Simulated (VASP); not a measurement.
LiMg3: single point with PBEsol

The system is LiMg3.

```
Li Mg
1.0
     4.41107    0.00000    0.00000
     0.00000    4.41107    0.00000
     0.00000    0.00000    4.41107
Li Mg
1 3
Direct
  0.98143 0.02578 0.02614
  0.50906 0.50523 0.01050
  0.48758 0.98193 0.53205
  0.98932 0.45330 0.48697
```

The cell comes from a database or a generator and needn't be the stable form of this composition.

```yaml
Program: VASP 6.6.1
Task: single point
Functional: PBEsol
Potentials_or_basis: VASP PAW PBE potentials, release 64 (Li_sv, Mg)
Cutoff: 520 eV
k_mesh: 4 × 4 × 4
Occupations: methfessel-paxton, width 0.05 eV
Spin: no spin polarisation
```

```
Largest force          : 0.631 eV/Å
Band gap on the k mesh : none (metal or under the smearing width)
```

Forces in eV/Å, atoms in the order of the input:
```
Li   0.117 -0.411 -0.181
Mg  -0.233 -0.151  0.028
Mg   0.023  0.061 -0.218
Mg   0.094  0.502  0.370
```

Levels at points of the mesh, in eV from the Fermi level:
| k point | band 1 | band 2 | band 3 | band 4 | band 5 | band 6 | band 7 | band 8 | band 9 | band 10 |
| --- | --- | --- | --- | --- | --- | --- | --- | --- | --- | --- |
| (0.00, 0.00, 0.00) | -45.44 | -6.24 | 0.37 | 0.39 | 0.43 | 1.64 | 1.70 | 2.25 | 6.92 | 7.19 |
| (0.50, 0.00, 0.00) | -45.44 | -4.79 | -3.94 | 2.02 | 2.07 | 2.25 | 2.33 | 2.52 | 2.93 | 4.34 |
| (0.00, 0.50, 0.00) | -45.44 | -4.78 | -3.95 | 1.95 | 1.98 | 2.28 | 2.34 | 2.55 | 3.03 | 4.37 |
| (0.00, 0.00, 0.50) | -45.44 | -4.79 | -3.94 | 2.00 | 2.06 | 2.18 | 2.26 | 2.59 | 3.05 | 4.35 |
| (0.50, 0.50, 0.00) | -45.44 | -3.05 | -2.76 | -2.72 | -1.60 | 3.53 | 3.72 | 4.08 | 4.37 | 5.12 |
| (0.00, 0.50, 0.50) | -45.44 | -3.07 | -2.75 | -2.71 | -1.61 | 3.52 | 3.87 | 4.11 | 4.26 | 5.13 |
| (0.50, 0.00, 0.50) | -45.44 | -3.03 | -2.76 | -2.75 | -1.59 | 3.55 | 3.84 | 4.07 | 4.24 | 5.20 |
| (0.50, 0.50, 0.50) | -45.44 | -1.55 | -1.14 | -1.05 | -1.02 | -0.73 | -0.68 | -0.59 | 1.50 | 11.73 |

It took 25 s on 1 thread of Intel(R) Xeon(R) Platinum 8375C CPU @ 2.90GHz (Ice Lake), on a shared host, peak memory 0.21 GiB.

Caveat: the PAW data sets were made with another functional, which shifts forces and pressure a little.
